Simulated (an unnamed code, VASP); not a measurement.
# KI in two plane-wave programs

One calculation is typed for both programs; each brings its own data sets. How far apart do they land? The cell is taken from a series of runs on this material, whose earlier steps may have relaxed, scaled, displaced or heated it; both programs get it as it stands.

Main program and level: unnamed code; plane waves, with VASP 6.6.1 beside it; r2SCANh with an exact-exchange share of 0.1.

### Step 1. The structure

Symmetry: Fm-3m, No. 225, cubic system. Conventional cell: a = 7.066 Å, b = 7.066 Å, c = 7.066 Å, α = 90.00°, β = 90.00°, γ = 90.00°. Nearest to K lie 6 I at 3.53 Å. Nearest to I lie 6 K at 3.53 Å. Farther neighbours and most contacts between anions are not listed.

Coordinates:

```
K I
1.0
     0.00000    3.53277    3.53277
     3.53277    0.00000    3.53277
     3.53277    3.53277    0.00000
K I
1 1
Direct
  0.00000 0.00000 0.00000
  0.50000 0.50000 0.50000
```

### Step 2. VASP: single point, r2SCANh with an exact-exchange share of 0.1

With cell and atoms fixed, the geometry can't cause a difference; cores, projectors, grids and the points listed under the comparison can.

Lines of VASP's logs that name or quote its potential files are left out.

The run reads the wave functions of an earlier VASP run, which isn't shown here.

The input, INCAR:

```
SYSTEM = KI
PREC = Accurate
ENCUT = 400
EDIFF = 1E-06
NELM = 100
ISMEAR = 0
SIGMA = 0.02
LREAL = .FALSE.
ALGO = Normal
LHFCALC = .TRUE.
AEXX = 0.1
METAGGA = R2SCAN
LASPH = .TRUE.
NBANDS = 14
PRECFOCK = Fast
LORBIT = 11
LWAVE = .FALSE.
LCHARG = .FALSE.
KPAR = 8
ISIF = 2
```

The input, POSCAR:

```
KI
1.0
    0.0000000000      3.5327750000      3.5327750000
    3.5327750000      0.0000000000      3.5327750000
    3.5327750000      3.5327750000      0.0000000000
K I
1 1
Direct
    0.0000000000      0.0000000000      0.0000000000
    0.5000000000      0.5000000000      0.5000000000
```

The input, KPOINTS:

```
Automatic mesh
0
Gamma
4 4 4
0 0 0
```

Potentials, in the order of the species: K_sv and I (PBE family, release 64).

On the command line:

```bash
$ mpirun -np 8 vasp_std
```

Numbers of over 12 decimals in the logs are rounded to 6 here.

Log:

```text
[banner, memory and clock lines left out]
running    8 mpi-ranks, on    1 nodes
 distrk:  each k-point on    1 cores,    8 groups
 distr:  one band on    1 cores,    1 groups

 POSCAR found type information on POSCAR K I
 POSCAR found :  2 types and       2 ions
|                                                                             |
|           W    W    AA    RRRRR   N    N  II  N    N   GGGG   !!!           |
|           W    W   A  A   R    R  NN   N  II  NN   N  G    G  !!!           |
|           W    W  A    A  R    R  N N  N  II  N N  N  G       !!!           |
|           W WW W  AAAAAA  RRRRR   N  N N  II  N  N N  G  GGG   !            |
|           WW  WW  A    A  R   R   N   NN  II  N   NN  G    G                |
|           W    W  A    A  R    R  N    N  II  N    N   GGGG   !!!           |
|                                                                             |
|     For optimal performance we recommend to set                             |
|       NCORE = 2 up to number-of-cores-per-socket                            |
|     NCORE specifies how many cores store one orbital (NPAR=cpu/NCORE).      |
|     This setting can greatly improve the performance of VASP for DFT.       |
|     The default, NCORE=1 might be grossly inefficient on modern             |
|     multi-core architectures or massively parallel machines. Do your        |
|     Unfortunately you need to use the default for GW and RPA                |
|     calculations (for HF NCORE is supported but not extensively tested      |
|     yet).                                                                   |
|                                                                             |

|                                                                             |
|               ----> ADVICE to this user running VASP <----                  |
|                                                                             |
|     You enforced a specific xc type in the INCAR file but a different       |
|     [... a line on the potential file left out ...]
|     I HOPE YOU KNOW WHAT YOU ARE DOING!                                     |
|                                                                             |

 LDA part: xc-table for (None), standard interpolation
 found WAVECAR, reading the header
 POSCAR, INCAR and KPOINTS ok, starting setup
 FFT: planning ... GRIDC
 FFT: planning ... GRID_SOFT
 FFT: planning ... GRID
 reading WAVECAR
 the WAVECAR file was read successfully
 initial charge from wavefunction
 entering main loop
       N       E                     dE             d eps       ncg     rms          rms(c)
DAV:   1    -0.317022192651E+02   -0.31702E+02   -0.58943E-01   224   0.833E+00    0.302E+00
DAV:   2    -0.317042135439E+02   -0.19943E-02   -0.14936E-02   292   0.981E-01    0.188E+00
DAV:   3    -0.317041322432E+02    0.81301E-04   -0.13954E-03   312   0.294E-01    0.110E+00
DAV:   4    -0.317041145105E+02    0.17733E-04   -0.21510E-04   262   0.125E-01    0.639E-01
DAV:   5    -0.317041300803E+02   -0.15570E-04   -0.84019E-05   358   0.703E-02    0.371E-01
DAV:   6    -0.317041434531E+02   -0.13373E-04   -0.17533E-05   278   0.355E-02    0.218E-01
DAV:   7    -0.317041504860E+02   -0.70329E-05   -0.74591E-06   338   0.223E-02    0.128E-01
DAV:   8    -0.317041541171E+02   -0.36311E-05   -0.19840E-06   242   0.129E-02    0.757E-02
DAV:   9    -0.317041557304E+02   -0.16133E-05   -0.72084E-07   172   0.888E-03    0.452E-02
DAV:  10    -0.317041564222E+02   -0.69188E-06   -0.49463E-07   130   0.725E-03
   1 F= -.31704156E+02 E0= -.31704156E+02  d E =-.761144E-11
```

OUTCAR, selected parts (step 2):

```text
ion  position               nearest neighbor table
   1  0.000  0.000  0.000-   2 3.53   2 3.53   2 3.53   2 3.53   2 3.53   2 3.53
   2  0.500  0.500  0.500-   1 3.53   1 3.53   1 3.53   1 3.53   1 3.53   1 3.53

  LATTYP: Found a face centered cubic cell.
 ALAT       =     7.0655500000

 Subroutine GETGRP returns: Found 48 space group operations
 (whereof 48 operations were pure point group operations)

The static configuration has the point symmetry O_h .

 Found      8 irreducible k-points:

   k-points           NKPTS =      8   k-points in BZ     NKDIM =     64   number of bands    NBANDS=     14

   dimension x,y,z NGX =    36 NGY =   36 NGZ =   36
   dimension x,y,z NGXF=    72 NGYF=   72 NGZF=   72

   ENCUT  =  400.0 eV  29.40 Ry    5.42 a.u.   8.15  8.15  8.15*2*pi/ulx,y,z

   NELECT =      16.0000    total number of electrons

 k-points in reciprocal lattice and weights: Automatic mesh
   0.00000000  0.00000000  0.00000000       0.016
   0.25000000  0.00000000  0.00000000       0.125
   0.50000000  0.00000000  0.00000000       0.062
   0.25000000  0.25000000  0.00000000       0.094
   0.50000000  0.25000000  0.00000000       0.375
  -0.25000000  0.25000000  0.00000000       0.188
   0.50000000  0.50000000  0.00000000       0.047
  -0.25000000  0.50000000  0.25000000       0.094

  exchange ACFDT corr.  =         0.00000000  see jH, gK, PRB 81, 115126

 average (electrostatic) potential at core
       1 -37.2966       2 -97.0207

 E-fermi :  -1.0620

 k-point     1 :       0.0000    0.0000    0.0000
  band No.  band energies     occupation
    ...
      4     -13.8718      2.00000
      5     -12.2971      2.00000
      6      -1.1469      2.00000
      7      -1.1469      2.00000
      8      -1.1469      2.00000
      9       4.0139      0.00000
     10       6.5620      0.00000
     11       6.5620      0.00000
     12       6.5620      0.00000
     13       7.4553      0.00000
    ...

 k-point     2 :       0.2500    0.0000    0.0000
  band No.  band energies     occupation
    ...
      4     -13.8726      2.00000
      5     -12.1400      2.00000
      6      -1.9200      2.00000
      7      -1.3268      2.00000
      8      -1.3268      2.00000
      9       5.0876      0.00000
     10       6.6074      0.00000
     11       7.2141      0.00000
     12       7.2141      0.00000
     13       8.1767      0.00000
    ...

 k-point     3 :       0.5000    0.0000    0.0000
  band No.  band energies     occupation
    ...
      4     -13.8734      2.00000
      5     -11.9909      2.00000
      6      -2.5147      2.00000
      7      -1.4919      2.00000
      8      -1.4919      2.00000
      9       5.4503      0.00000
     10       7.8595      0.00000
     11       8.2525      0.00000
     12       8.2525      0.00000
     13       9.0381      0.00000
    ...

  Total        0.0702026      0.0702026      0.0702026      0.0000000     -0.0000000      0.0000000
  in kB        1.2755155      1.2755155      1.2755155      0.0000000     -0.0000000      0.0000000
  external PRESSURE =       1.2755155 kB  Pullay stress =       0.0000000 kB

  energy-cutoff  :      400.00
  volume of cell :       88.18
      direct lattice vectors                 reciprocal lattice vectors
     0.000000000  3.532775000  3.532775000    -0.141531799  0.141531799  0.141531799
     3.532775000  0.000000000  3.532775000     0.141531799 -0.141531799  0.141531799
     3.532775000  3.532775000  0.000000000     0.141531799  0.141531799 -0.141531799

 POSITION                                       TOTAL-FORCE (eV/Angst)
 -----------------------------------------------------------------------------------
      0.00000      0.00000      0.00000         0.000000      0.000000      0.000000
      3.53277      3.53277      3.53277        -0.000000     -0.000000     -0.000000
 -----------------------------------------------------------------------------------
    total drift:                                0.000000      0.000000     -0.000000

  FREE ENERGIE OF THE ION-ELECTRON SYSTEM (eV)
  ---------------------------------------------------
  free  energy   TOTEN  =       -31.7041564222 eV

  energy  without entropy=      -31.7041564222  energy(sigma->0) =      -31.70415642

 total charge
# of ion       s       p       d       tot
------------------------------------------
    1        1.958   5.677   0.019   7.654
    2        1.491   2.923   0.001   4.414
--------------------------------------------------
tot          3.449   8.600   0.020  12.069

[... 3 further parts left out ...]
```

The run ends at a pressure of 0.13 GPa.

### Step 3. The unnamed code: single point, r2SCANh with an exact-exchange share of 0.1

The unnamed code runs on its default PAW (the set named soft_2) files.

The same cell, functional, mesh and smearing now go to the unnamed code, which takes its cutoff from its data sets.

The input, input.yaml:

```yaml
crystal:
  lattice:
    - [0.0, 3.532775, 3.532775]
    - [3.532775, 0.0, 3.532775]
    - [3.532775, 3.532775, 0.0]
  atoms:
    - { symbol: K, position: [0.0, 0.0, 0.0] }
    - { symbol: I, position: [0.5, 0.5, 0.5] }
kpoints:
  mp_grid: { grid: [4, 4, 4] }
  band_path:
    path:
      - [0.0, 0.0, 0.0]
      - [0.5, 0.0, 0.5]
      - [0.625, 0.25, 0.625]
      - [0.375, 0.375, 0.75]
      - [0.5, 0.5, 0.5]
      - [0.5, 0.25, 0.75]
    npoints: 1
hamiltonian:
  xc: r2scanh
scf:
  occupations: { method: gaussian, width: 0.02 }
  n_extra_bands: 5
output:
  eigenvalues: true
  populations: true
```

On the command line:

```bash
$ dft run input.yaml --threads 8 --pin off --max-ram 16384MiB --backend cpu --events-out ev --progress --plain --runs-dir out
```

Log:

```text
scf.n_extra_bands = 5 over 13 filled bands (N_el = 26.0): the run solves 18 bands
Engine: dft, aarch64-unknown-linux-gnu
Pseudopotentials: kind: paw
Pseudopotential: K, paw, valence charge 9, recommended cutoff 500 eV (meta_gga), K.paw
Pseudopotential: I, paw, valence charge 17, recommended cutoff 500 eV (meta_gga), I.paw
Functional definition: r2SCANh
  parameter a = 0.1
  parameter k0 = 0.174
  parameter k1 = 0.065
  parameter a1 = 4.9479
  exchange = (1 - a)*r2scan_x(k0 = k0, k1 = k1, a1 = a1) + a*exact_x
  correlation = r2scan_c
Crystal: 2 atoms, lattice volume = 88.182 Å³
Basis set: ecut = 500 eV, 2229 PW (Γ), exchange–correlation on 160×160×160 points (64 copies of the dense FFT grid, shifted against one another)
Bands: 18, of which v1, the nominal top of the filled ones, is band 13 counted from 1 (12 counted from 0)
Symmetry: 48 space group operations
Space group: Fm-3m (ITA 225), of the structure as read, at distance tolerance 4.5e-5 Å
k-points: 8 of 64
Non-local potential: K, projectors of the file, l = 0: 3, l = 1: 2, l = 2: 2
Non-local potential: I, projectors of the file, l = 0: 2, l = 1: 2, l = 2: 2, l = 3: 2
PAW form: soft (Blöchl's): semilocal exchange-correlation on the pseudo side does not see the compensation charge
PAW frozen core: K, regenerated for the run's functional, and the local potential with it (the file was generated under x = pbe(κ = 0.804, μ = 0.219515), c = pbe(β = 0.066725))
PAW frozen core: I, regenerated for the run's functional, and the local potential with it (the file was generated under x = pbe(κ = 0.804, μ = 0.219515), c = pbe(β = 0.066725))
PAW one-centre angular grid: K, 302 points (default); XC on 160 Gauss nodes
PAW one-centre angular grid: I, 590 points (default); XC on 160 Gauss nodes
Initial density: superposition of atomic densities (neutral atoms: chi_scale 0, normalization atom), corrected by the library's trained network
Initial wavefunctions: pseudopotential atomic-orbital guess
Functional: x = r2scan, c = r2scan; τ floored in thin density (d = 2e-4 eV/Å³), warm-up for x = 0.9 r2scan + 0.1 exact, c = r2scan; τ floored in thin density (d = 2e-4 eV/Å³)
SCF iter   1: F=—  HF=-9073.910294 eV  |F-HF|=—  |Δ(HF+E_count)|=         —  Δρ=2.60e-3  dr2=4.08e-3  dr2_τ=6.67e-4  ethr=1.77e-3  ⟨swp⟩=14.4  Hψ=774  notcnv=0
preconditioner: auto → none  [insulator: Δε(μ)=4.632 eV  Ē_g=14.895 eV  σ=0.020 eV  W_gap=1.00  n_scr=14 (ndim 8)  ℏωp=14.8 eV  f_vac=0.140  D(μ)=0.00/eV (n_scr^D=0)]
iter 2 solved again at ethr=1.47e-6 eV; its pass at ethr=1.57e-5 eV (dr2=3.82e-4 eV) is discarded
SCF iter   2: F=-9073.920432 eV  HF=-9073.920298 eV  |F-HF|=1.34e-4  |Δ(HF+E_count)|=   1.00e-2  Δρ=9.71e-4  dr2=3.81e-4  dr2_τ=3.05e-5  ethr=1.47e-6  ⟨swp⟩=2.1  Hψ=770  notcnv=0  defer=1
SCF 1 stopped early in 2 iterations: F = -9073.920432 eV  dr2 = 3.81e-4
  greatest PAW one-centre occupation: 0.999 electrons in one spin orbital (limit 2), on the I atom at site 1 (counted from 0), in its partial waves of l = 2
Initial density: handed on by an earlier stage of this run
Initial wavefunctions: those handed on with the density
Functional: x = 0.9 r2scan + 0.1 exact, c = r2scan; τ floored in thin density (d = 2e-4 eV/Å³)
Frozen-core exchange: fock
SCF iter   1: F=—  HF=-9073.965275 eV  |F-HF|=—  |Δ(HF+E_count)|=         —  Δρ=1.27e-3  dr2=9.19e-4  dr2_τ=2.86e-5  ethr=1.47e-5  ⟨swp⟩=5.9  Hψ=536  notcnv=0
preconditioner: auto → none  [insulator: Δε(μ)=5.169 eV  Ē_g=15.743 eV  σ=0.020 eV  W_gap=1.00  n_scr=14 (ndim 8)  ℏωp=14.8 eV  f_vac=0.141  D(μ)=0.00/eV (n_scr^D=0)]
SCF iter   2: F=—  HF=-9073.965356 eV  |F-HF|=—  |Δ(HF+E_count)|=   8.17e-5  Δρ=6.02e-4  dr2=1.42e-4  dr2_τ=8.53e-6  ethr=3.21e-6  ⟨swp⟩=3.4  Hψ=313  notcnv=0
SCF iter   3: F=—  HF=-9073.965550 eV  |F-HF|=—  |Δ(HF+E_count)|=   1.93e-4  Δρ=9.74e-5  dr2=4.15e-6  dr2_τ=3.79e-7  ethr=5.38e-7  ⟨swp⟩=3.2  Hψ=319  notcnv=0
SCF iter   4: F=—  HF=-9073.965553 eV  |F-HF|=—  |Δ(HF+E_count)|=   3.03e-6  Δρ=2.50e-5  dr2=5.37e-7  dr2_τ=2.09e-8  ethr=1.53e-8  ⟨swp⟩=3.8  Hψ=312  notcnv=0
SCF iter   5: F=-9073.965553 eV  HF=-9073.965553 eV  |F-HF|=1.96e-8  |Δ(HF+E_count)|=   1.72e-7  Δρ=5.95e-6  dr2=7.27e-8  dr2_τ=8.09e-10  ethr=1.39e-9  ⟨swp⟩=3.9  Hψ=345  notcnv=0  defer=2
SCF 2 converged in 5 iterations: F = -9073.965553 eV  dr2 = 7.27e-8
hybrid outer 1: dexx = +8.128e-5 eV, tail = 3.29e-7 eV
Frozen-core exchange: fock
SCF iter   1: F=—  HF=-9073.965555 eV  |F-HF|=—  |Δ(HF+E_count)|=         —  Δρ=8.39e-6  dr2=5.17e-8  dr2_τ=1.74e-9  ethr=6.32e-9  ⟨swp⟩=7.4  Hψ=425  notcnv=0
preconditioner: auto → none  [insulator: Δε(μ)=5.160 eV  Ē_g=15.745 eV  σ=0.020 eV  W_gap=1.00  n_scr=14 (ndim 8)  ℏωp=14.8 eV  f_vac=0.144  D(μ)=0.00/eV (n_scr^D=0)]
iter 2 solved again at ethr=1.72e-12 eV; its pass at ethr=1.99e-10 eV (dr2=4.48e-10 eV) is discarded
SCF iter   2: F=-9073.965555 eV  HF=-9073.965555 eV  |F-HF|=9.64e-11  |Δ(HF+E_count)|=   1.24e-9  Δρ=7.35e-7  dr2=4.99e-10  dr2_τ=1.04e-10  ethr=1.72e-12  ⟨swp⟩=3.8  Hψ=635  notcnv=0
eigensolver tolerance schedule: the retry pair's looser diagonalisation over-reported the residual by 0.10 of it (diagonalisation noise at 0.10 of the residual, at the tolerance the schedule requests for it); recorded, not acted on — ethr = c·dr2/N_el stays at c = 1.0e-1
SCF 3 converged in 2 iterations: F = -9073.965555 eV  dr2 = 4.99e-10
hybrid outer 2: dexx = +1.879e-9 eV, tail = 2.13e-9 eV, Δε = 4.70e-4 eV (about 6.04e-5 eV left of the loop's levels)
NSCF: frozen V_eff on 6 k-points
hybrid SCF converged: 2 outer / 7 inner (+2 warm-up), last move |dexx| = 1.88e-9 eV, tail = 2.13e-9 eV
Stability not checked: this state was not tested for a lower state beside it, because the functional holds exact exchange (a hybrid, or Hartree-Fock), whose exchange loop this test does not read (fock_operator; see scf.lower_state_search)
Free energy (F): -9073.965555 eV
Frozen-core exchange: fock
Harris-Foulkes:  -9073.965555 eV  (|F-HF|=9.64e-11)
Internal energy: -9073.965555 eV  (E = F + TS)
E sigma→0 (E₀):  -9073.965555 eV
Fermi energy:    4.122740 eV
--- Per-component energies (eV) ---
  E_band       = -566.589247
  E_kinetic    = 442.840664
  E_local      = -2828.273214  (includes V_loc(G=0)·N_el)
  E_nonlocal   = -77.605973
  E_hartree    = 1340.305632
  E_xc         = -231.904564
  E_vxc        = -294.817362  (∫ρ·V_xc dr)
  E_exx        = -34.028997  (= α·E_x^exact, valence–valence)
  E_paw        = -5616.587315  (= ΣΔE_a)
  E_vpaw       = -438.003838  (= ΣTr[D̂ρ^β])
  E_aug_tail   = -0.000035  (compensation charges beyond the density's cutoff)
  E_vtau       = 16.718378  (kinetic-family band-sum trace: ∫τ·v_τ [+ j·A + Jᵃ·Aᵃ] dr)
  E_ewald      = -2068.432357
  E_core_change = -0.279396  (= ΣΔE_core)
  E_smearing   = -0.000000  (= −TS)
  E_closure    = 0.000000  (closes the sum)
  Σ components = -9073.965555   (vs F -9073.965555, Δ=1.82e-12)
--- Band table (eV; the first three rows and the last of 8) ---
  k-point 0: bands = [... 9 lower, -9.6005, 1.5429, 1.5429, 1.5429, 6.7025, 9.2553, 9.2553, 9.2553, ... 1 higher]
  k-point 1: bands = [... 9 lower, -9.4389, 0.7681, 1.3617, 1.3617, 7.7765, 9.2964, 9.9081, 9.9081, ... 1 higher]
  k-point 2: bands = [... 9 lower, -9.2864, 0.1719, 1.1953, 1.1953, 8.1386, 10.5435, 10.9506, 10.9506, ... 1 higher]
  k-point 7: bands = [... 9 lower, -9.3711, 0.7729, 0.7729, 0.9257, 9.1422, 9.1422, 9.5473, 11.1933, ... 1 higher]
--- Löwdin populations: 2 sites ---
  site symbol       q [e]
     0      K      8.2907
     1      I     17.6644
  spilling = 0.001725 (of n_electrons = 26.000000)
```

Wall time 19 s (8 threads of Arm Neoverse N1, shared host); peak memory 1.6 GiB.

### Step 4. Side by side

Known differences besides the potentials themselves: exact exchange at q = 0 is treated differently, which shows on coarse meshes; VASP keeps PBE cores, the unnamed code makes them for the functional; the data sets hold 26 valence electrons in the unnamed code (on its default PAW (the set named soft_2) files) and 16 in VASP; the cutoff is 500 eV in the unnamed code and 400 eV in VASP; VASP takes a coarser grid for exact exchange (PRECFOCK = Fast). Total energies have different zeros and are not compared.

Compared:

```csv
quantity,unnamed code,VASP,difference
gap on the k mesh (eV),5.160,5.161,-0.001
```

A gap on the mesh is an upper bound, since the band edges may lie between its points.

### Step 5. What came out

| Item | Value |
| --- | --- |
| difference in gap on the k mesh (single point, r2SCANh with an exact-exchange share of 0.1) | -0.0012 eV |

The difference in gap on the k mesh is -0.0012 eV (single point, r2SCANh with an exact-exchange share of 0.1), within the 0.08 eV picked in this series as the mark of a large difference. The data sets hold unlike numbers of valence electrons (26 in the unnamed code and 16 in VASP), so part of the differences may come from the potentials. Such differences can come from data sets, numerical settings and the points named under the comparisons, not from the functional's error against experiment.

[Lines on the potential files, build, host, timing and source positions are cut from VASP's logs without a mark.]

[Logs are printed without paths, hosts, clocks, repeated set-up lines and the standing remarks that a program may print on its own settings, such as how far it seeks lower states.]

[Hosts, paths, dates, database ids (printed as entryN), source tags and the programs' standing remarks are cut or masked in the printed files.]

[VASP runs that did not converge can be left out without a line of their own.]
